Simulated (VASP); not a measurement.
# Cs3Bi (Fm-3m) in VASP: a series of runs

The runs below take Cs3Bi through relaxation of cell and atoms, single point, with PBEsol+D3(BJ), LDA.

Program: VASP 6.6.1. These are calculated values, not measurements. Logs are shortened: lines on timing, memory, paths and dates and some standing lists are left out, and cuts for length are marked.

## (1) The cell of the first run

The structure is cubic, space group Fm-3m (No. 225). Conventional cell: a = 9.393 Å, b = 9.393 Å, c = 9.393 Å, α = 90.00°, β = 90.00°, γ = 90.00°. Within 5.3 Å of Cs (site symmetry -43m) lie 10 Cs at 4.07 to 4.70 Å and 4 Bi at 4.07 Å. Within 5.3 Å of Cs (site symmetry m-3m) lie 8 Cs at 4.07 Å and 6 Bi at 4.70 Å. Bi (site symmetry m-3m) has 14 Cs at 4.07 to 4.70 Å within 5.3 Å.

## (2) Relaxation of cell and atoms, PBEsol+D3(BJ)

INCAR

```
SYSTEM = Cs3Bi
ALGO     = Normal         ! electronic algorithm
EDIFF    = 1E-7           ! SCF threshold, eV
EDIFFG   = -0.005         ! ionic threshold
ENCUT    = 500            ! plane-wave cutoff, eV
GGA      = PS             ! functional
GGA_COMPAT= .False.      
IBRION   = 2              ! ionic algorithm
ISIF     = 3              ! what is computed and relaxed
ISMEAR   = -1             ! smearing method
IVDW     = 12             ! dispersion correction
LASPH    = .True.         ! aspherical terms in the spheres
LCHARG   = .False.        ! write CHGCAR
LREAL    = .False.        ! projectors in reciprocal space
LWAVE    = .False.        ! write WAVECAR
NELM     = 120            ! most SCF steps
NELMIN   = 4            
NSW      = 80             ! ionic steps
PREC     = Accurate       ! precision mode
SIGMA    = 0.1            ! smearing width, eV
```

KPOINTS

```
k-points
0
Gamma
  4 4 4
  0 0 0
```

POSCAR

```
Cs3Bi
1.0
    0.0000000000      4.6965938200      4.6965938200
    4.6965938200      0.0000000000      4.6965938200
    4.6965938200      4.6965938200      0.0000000000
Cs Bi
3 1
Direct
    0.2500000000      0.2500000000      0.2500000000
    0.7500000000      0.7500000000      0.7500000000
    0.5000000000      0.5000000000      0.5000000000
    0.0000000000      0.0000000000      0.0000000000
```

Potentials or basis: VASP PAW PBE potentials, release 64 (Cs_sv, Bi_d).

On the command line:

```bash
cat potpaw_PBE.64/Cs_sv/POTCAR potpaw_PBE.64/Bi_d/POTCAR > POTCAR
mpirun -np 1 vasp_std > vasp.out
```

OUTCAR:

```text
SYSTEM = Cs3Bi
   EDIFF = 1E-7
   EDIFFG = -0.005
   ENCUT = 500
   GGA = PS
   IBRION = 2
   ISIF = 3
   ISMEAR = -1
   IVDW = 12
   LASPH = .True.
   LREAL = .False.
   NELM = 120
   NELMIN = 4
   NSW = 80
   PREC = Accurate
 IVDW          = 12

 ion  position               nearest neighbor table
   1  0.250  0.250  0.250-
   2  0.750  0.750  0.750-
   3  0.500  0.500  0.500-
   4  0.000  0.000  0.000-

  LATTYP: Found a face centered cubic cell.
 ALAT       =     9.3931876400

  Lattice vectors:

 A1 = (   0.0000000000,   4.6965938200,   4.6965938200)
 A2 = (   4.6965938200,   0.0000000000,   4.6965938200)
 A3 = (   4.6965938200,   4.6965938200,   0.0000000000)

Analysis of symmetry for initial positions (statically):
=====================================================================
 Subroutine PRICEL returns:
 Original cell was already a primitive cell.

 Routine SETGRP: Setting up the symmetry group for a
 face centered cubic supercell.

 Subroutine GETGRP returns: Found 48 space group operations
 (whereof 48 operations were pure point group operations)
 out of a pool of 48 trial point group operations.

The static configuration has the point symmetry O_h .

Analysis of symmetry for dynamics (positions and initial velocities):
=====================================================================
 Subroutine PRICEL returns:
 Original cell was already a primitive cell.

 Routine SETGRP: Setting up the symmetry group for a
 face centered cubic supercell.

 Subroutine GETGRP returns: Found 48 space group operations
 (whereof 48 operations were pure point group operations)
 out of a pool of 48 trial point group operations.

The dynamic configuration has the point symmetry O_h .

 Subroutine INISYM returns: Found 48 space group operations
 (whereof 48 operations are pure point group operations),
 and found     1 'primitive' translations

----------------------------------------------------------------------------------------

                                     Primitive cell

  volume of cell :     207.1949

  direct lattice vectors                    reciprocal lattice vectors
     0.000000000  4.696593820  4.696593820    -0.106460132  0.106460132  0.106460132
     4.696593820  0.000000000  4.696593820     0.106460132 -0.106460132  0.106460132
     4.696593820  4.696593820  0.000000000     0.106460132  0.106460132 -0.106460132

  length of vectors
     6.641986677  6.641986677  6.641986677     0.184394358  0.184394358  0.184394358

  position of ions in fractional coordinates (direct lattice)
     0.250000000  0.250000000  0.250000000
     0.750000000  0.750000000  0.750000000
     0.500000000  0.500000000  0.500000000
     0.000000000  0.000000000  0.000000000

  ion indices of the primitive-cell ions
   primitive index   ion index
                 1           1
                 2           2
                 3           3
                 4           4

----------------------------------------------------------------------------------------

 KPOINTS: k-points

Automatic generation of k-mesh.
 Grid dimensions read from file:
 generate k-points for:    4    4    4

 Generating k-lattice:

  Cartesian coordinates                     Fractional coordinates (reciprocal lattice)
    -0.026615033  0.026615033  0.026615033     0.250000000  0.000000000  0.000000000
     0.026615033 -0.026615033  0.026615033     0.000000000  0.250000000  0.000000000
     0.026615033  0.026615033 -0.026615033     0.000000000  0.000000000  0.250000000

  Length of vectors
     0.046098590  0.046098590  0.046098590

  Shift w.r.t. Gamma in fractional coordinates (k-lattice)
     0.000000000  0.000000000  0.000000000

 Subroutine IBZKPT returns following result:
 ===========================================

 Found      8 irreducible k-points:

 Following reciprocal coordinates:
            Coordinates               Weight
  0.000000  0.000000  0.000000      1.000000
  0.250000  0.000000  0.000000      8.000000
  0.500000  0.000000  0.000000      4.000000
  0.250000  0.250000  0.000000      6.000000
  0.500000  0.250000  0.000000     24.000000
 -0.250000  0.250000  0.000000     12.000000
  0.500000  0.500000  0.000000      3.000000
 -0.250000  0.500000  0.250000      6.000000
   k-points           NKPTS =      8   k-points in BZ     NKDIM =      8   number of bands    NBANDS=     25
   number of dos      NEDOS =    301   number of ions     NIONS =      4
   total plane-waves  NPLWV = 110592
   dimension x,y,z NGX =    48 NGY =   48 NGZ =   48
   dimension x,y,z NGXF=    96 NGYF=   96 NGZF=   96
   ions per type =               3   1
   NGX,Y,Z   is equivalent  to a cutoff of  12.01, 12.01, 12.01 a.u.
   NGXF,Y,Z  is equivalent  to a cutoff of  24.03, 24.03, 24.03 a.u.
 SYSTEM =  Cs3Bi
   PREC   = accura    normal or accurate (medium, high low for compatibility)
   ISTART =      0    job   : 0-new  1-cont  2-samecut
   ICHARG =      2    charge: 1-file 2-atom 10-const
   ISPIN  =      1    spin polarized calculation?
   LNONCOLLINEAR =      F non collinear calculations
   LSORBIT =      F    spin-orbit coupling
   LASPH  =      T    aspherical Exc in radial PAW
   ENCUT  =  500.0 eV  36.75 Ry    6.06 a.u.  12.11 12.11 12.11*2*pi/ulx,y,z
   NELM   =    120;   NELMIN=  4; NELMDL= -5     # of ELM steps
   EDIFF  = 0.1E-06   stopping-criterion for ELM
   LREAL  =      F    real-space projection
   EDIFFG = -.5E-02   stopping-criterion for IOM
   NSW    =     80    number of steps for IOM
   IBRION =      2    ionic relax: 0-MD 1-quasi-New 2-CG
   NFREE  =      1    steps in history (QN), initial steepest desc. (CG)
   ISIF   =      3    stress and relaxation
   ISYM   =      2    0-nonsym 1-usesym 2-fastsym
   POTIM  = 0.5000    time-step for ionic-motion
   TEBEG  =    0.0;   TEEND  =   0.0 temperature during run
   PSTRESS=    0.0 pullay stress
   NELECT =      42.0000    total number of electrons
   NUPDOWN=      -1.0000    fix difference up-down
   EMIN   =  10.00;   EMAX   =-10.00  energy-range for DOS
   EFERMI =   0.00;   METHOD = LEGACY
   ISMEAR =    -1;   SIGMA  =   0.10  broadening in eV -4-tet -1-fermi 0-gaus
   EFERMI_NEDOS =   21; number of points for ismear=-14 and -15
   IALGO  =     38    algorithm
   IMIX   =      4    mixing-type and parameters
     AMIX     =   0.40;   BMIX     =  1.00
     AMIX_MAG =   1.60;   BMIX_MAG =  1.00
  volume/ion in A,a.u.               =      51.80       349.55
  Fermi-wavevector in a.u.,A,eV,Ry     =   0.961682  1.817316 12.583113  0.924833
  Thomas-Fermi vector in A             =   2.091075
   LORBIT       =      0    0 simple, 1 ext, 2 COOP (PROOUT), +10 PAW based schemes
   GGA     = PS    functional components
   LHFCALC =     F    Hartree Fock is set to
   AEXX    =    0.0000 exact exchange contribution
   IVDW    =    12    specifies the selected vdW correction
   LEPSILON=     F    determine dielectric tensor
   LRPA    =     F    only Hartree local field effects (RPA)
 conjugate gradient relaxation of ions
 non-spin polarized calculation
  energy-cutoff  :      500.00
  volume of cell :      207.19
 maximum number of plane-waves:      5297
   NGX = 25   NGY = 25   NGZ = 25

--------------------------------------- Ionic step        1  -------------------------------------------

 number of electron      42.0000007 magnetization

 Free energy of the ion-electron system (eV)
  ---------------------------------------------------
  ext. energy  EPLUGINS =         0.00000000
  ---------------------------------------------------
  free energy    TOTEN  =        -8.57999903 eV

  energy without entropy =       -8.56662973  energy(sigma->0) =       -8.57331438

------------------------ aborting loop because EDIFF is reached ----------------------------------------

 Edisp (eV)   -1.07509

 E8    (eV) :    -0.8377

  FORCE on cell =-STRESS in cart. coord.  units (eV):
  Direction    XX          YY          ZZ          XY          YZ          ZX
  --------------------------------------------------------------------------------------
  -------------------------------------------------------------------------------------
  Total      -1.83987    -1.83987    -1.83987    -0.00000     0.00000     0.00000
  in kB     -14.22715   -14.22715   -14.22715    -0.00000     0.00000     0.00000
  external pressure =      -14.23 kB  Pullay stress =        0.00 kB

 VOLUME and BASIS-vectors are now :
 -----------------------------------------------------------------------------
  energy-cutoff  :      500.00
  volume of cell :      207.19
      direct lattice vectors                 reciprocal lattice vectors
     0.000000000  4.696593820  4.696593820    -0.106460132  0.106460132  0.106460132
     4.696593820  0.000000000  4.696593820     0.106460132 -0.106460132  0.106460132
     4.696593820  4.696593820  0.000000000     0.106460132  0.106460132 -0.106460132
[... 127 lines left out ...]
 POSITION                                       TOTAL-FORCE (eV/Angst)
 -----------------------------------------------------------------------------------
      2.22665      2.22665      2.22665        -0.000000      0.000000     -0.000000
      6.67994      6.67994      6.67994         0.000000      0.000000      0.000000
      4.45329      4.45329      4.45329        -0.000000     -0.000000     -0.000000
      4.45329      0.00000      4.45329        -0.000000     -0.000000     -0.000000
 -----------------------------------------------------------------------------------
    total drift:                               -0.000000     -0.000000      0.000000

  FREE ENERGIE OF THE ION-ELECTRON SYSTEM (eV)
  ---------------------------------------------------
  free  energy   TOTEN  =        -9.8114378227 eV

  energy  without entropy=       -9.8077349977  energy(sigma->0) =       -9.80958641

--------------------------------------- Ionic step        5  -------------------------------------------

 number of electron      42.0000002 magnetization

 Free energy of the ion-electron system (eV)
  ---------------------------------------------------
  ext. energy  EPLUGINS =         0.00000000
  ---------------------------------------------------
  free energy    TOTEN  =        -8.54461086 eV

  energy without entropy =       -8.54081999  energy(sigma->0) =       -8.54271543

 E-fermi :   3.6111     XC(G=0):  -8.6163

 val. band max:        3.1796574626   @ k =   0.5000   0.5000   0.0000
 cond. band min:       3.8455025004   @ k =   0.0000   0.0000   0.0000
 fundamental gap:      0.6658450379
 Fermi energy:         3.6110549415

 k-point     1 :       0.0000    0.0000    0.0000
  band No.  band energies     occupation
      1     -20.2168      2.00000
      2     -19.3364      2.00000
      3     -19.2888      2.00000
      4     -17.7213      2.00000
      5     -17.7213      2.00000
      6     -17.7213      2.00000
[... 17 lines left out ...]
     24       4.0762      0.01892
     25       6.5563      0.00000
[... 220 lines left out ...]
 POSITION                                       TOTAL-FORCE (eV/Angst)
 -----------------------------------------------------------------------------------
      2.22908      2.22908      2.22908        -0.000000     -0.000000     -0.000000
      6.68724      6.68724      6.68724         0.000000      0.000000      0.000000
      4.45816      4.45816      4.45816        -0.000000      0.000000     -0.000000
      0.00000      0.00000      0.00000        -0.000000      0.000000     -0.000000
 -----------------------------------------------------------------------------------
    total drift:                               -0.000000     -0.000000     -0.000000

  FREE ENERGIE OF THE ION-ELECTRON SYSTEM (eV)
  ---------------------------------------------------
  free  energy   TOTEN  =        -9.8114737666 eV

  energy  without entropy=       -9.8076829029  energy(sigma->0) =       -9.80957833

 reached required accuracy - stopping structural energy minimisation
```

Wall time 3.2 min (1 thread of Intel Xeon 8481C, shared host); peak memory 0.36 GiB.

What came out:

| Property | Result |
| --- | --- |
| Free energy | -9.8115 eV |
| Relaxed volume | 44.30 Å³/atom |
| Relaxed cell | a = 6.305 Å, b = 6.305 Å, c = 6.305 Å, α = 60.00°, β = 60.00°, γ = 60.00° |
| Space group after relaxing (to 0.1 Å) | Fm-3m (No. 225) |
| Energy gained by relaxing | 39.1 meV/atom |
| Ionic steps | 5 |
| Pressure after relaxing | 0.0 GPa |
| Band gap on the k mesh | 0.67 eV (least direct gap 1.02 eV) |
| Dispersion energy per atom | -0.317 eV |

The path:
```
step  energy change (eV)  largest force (eV/Å)  pressure (GPa)  volume (Å³)
   1              0.0000                0.0000           -1.42       207.19
   2             -0.1017                0.0000           -0.96       193.71
   3             -0.1556                0.0000           -0.14       178.84
   4             -0.1564                0.0000            0.03       176.63
   5             -0.1564                0.0000           -0.01       177.21
```

Final structure:
```cif
data_structure
_symmetry_space_group_name_H-M 'P 1'
_symmetry_Int_Tables_number 1
_cell_length_a 6.3048
_cell_length_b 6.3048
_cell_length_c 6.3048
_cell_angle_alpha 60.000
_cell_angle_beta 60.000
_cell_angle_gamma 60.000
_cell_volume 177.21
loop_
_atom_site_label
_atom_site_type_symbol
_atom_site_fract_x
_atom_site_fract_y
_atom_site_fract_z
_atom_site_occupancy
Cs1 Cs 0.25000 0.25000 0.25000 1
Cs2 Cs 0.75000 0.75000 0.75000 1
Cs3 Cs 0.50000 0.50000 0.50000 1
Bi1 Bi 0.00000 0.00000 0.00000 1
```

Caveat: the PAW data sets were made with another functional, which shifts forces and pressure a little; spin-orbit coupling is left out, which moves the levels of the heavy elements. A k mesh can miss the band edges.

## (3) Single point, PBEsol+D3(BJ)

This run uses another cell than the first one, of 44.23 Å³/atom.

INCAR

```
PREC = Accurate
ENCUT = 500
EDIFF = 1E-6
ISMEAR = -1
SIGMA = 0.1
LREAL = False
LASPH = True
NELM = 120
ALGO = Normal
ISIF = 2
LWAVE = False
LCHARG = True
GGA = PS
IVDW = 12
LELF = True
LVHAR = True
NBANDS = 29
GGA_COMPAT = False
```

KPOINTS

```
Automatic mesh
0
Gamma
  4 4 4
```

POSCAR

```
Cs3Bi
1.0
    0.0000000000      4.4557912201      4.4557912201
    4.4557912201      0.0000000000      4.4557912201
    4.4557912201      4.4557912201      0.0000000000
Cs Bi
3 1
Direct
    0.2500000000      0.2500000000      0.2500000000
    0.7500000000      0.7500000000      0.7500000000
    0.5000000000      0.5000000000      0.5000000000
    0.0000000000      0.0000000000      0.0000000000
```

Potentials or basis: VASP PAW PBE potentials, release 64 (Cs_sv, Bi_d).

On the command line:

```bash
cat potpaw_PBE.64/Cs_sv/POTCAR potpaw_PBE.64/Bi_d/POTCAR > POTCAR
mpirun -np 1 vasp_std > vasp.out
```

It took 58 s on 1 thread of Intel Xeon 8481C, shared host; peak memory 0.32 GiB.

It converged, with:

| Quantity | Value |
| --- | --- |
| Free energy | -9.8065 eV |
| Pressure | 0.0 GPa |
| Band gap on the k mesh | 0.67 eV (least direct gap 1.02 eV) |
| Dispersion energy per atom | -0.317 eV |

Levels at points of the mesh, in eV from the valence-band top:
| k point | band 18 | band 19 | band 20 | band 21 | band 22 | band 23 | band 24 | band 25 |
| --- | --- | --- | --- | --- | --- | --- | --- | --- |
| (0.00, 0.00, 0.00) | -9.06 | -0.54 | -0.54 | -0.54 | 0.67 | 0.89 | 0.89 | 3.38 |
| (0.50, 0.00, 0.00) | -8.49 | -0.87 | -0.64 | -0.64 | 2.29 | 2.57 | 2.57 | 3.15 |
| (0.50, 0.50, 0.00) | -8.50 | -0.96 | 0.00 | 0.00 | 1.02 | 1.41 | 2.33 | 2.65 |

Caveat: the PAW data sets were made with another functional, which shifts forces and pressure a little; spin-orbit coupling is left out, which moves the levels of the heavy elements. A k mesh can miss the band edges.

(Part 1 of 2 ends here.)
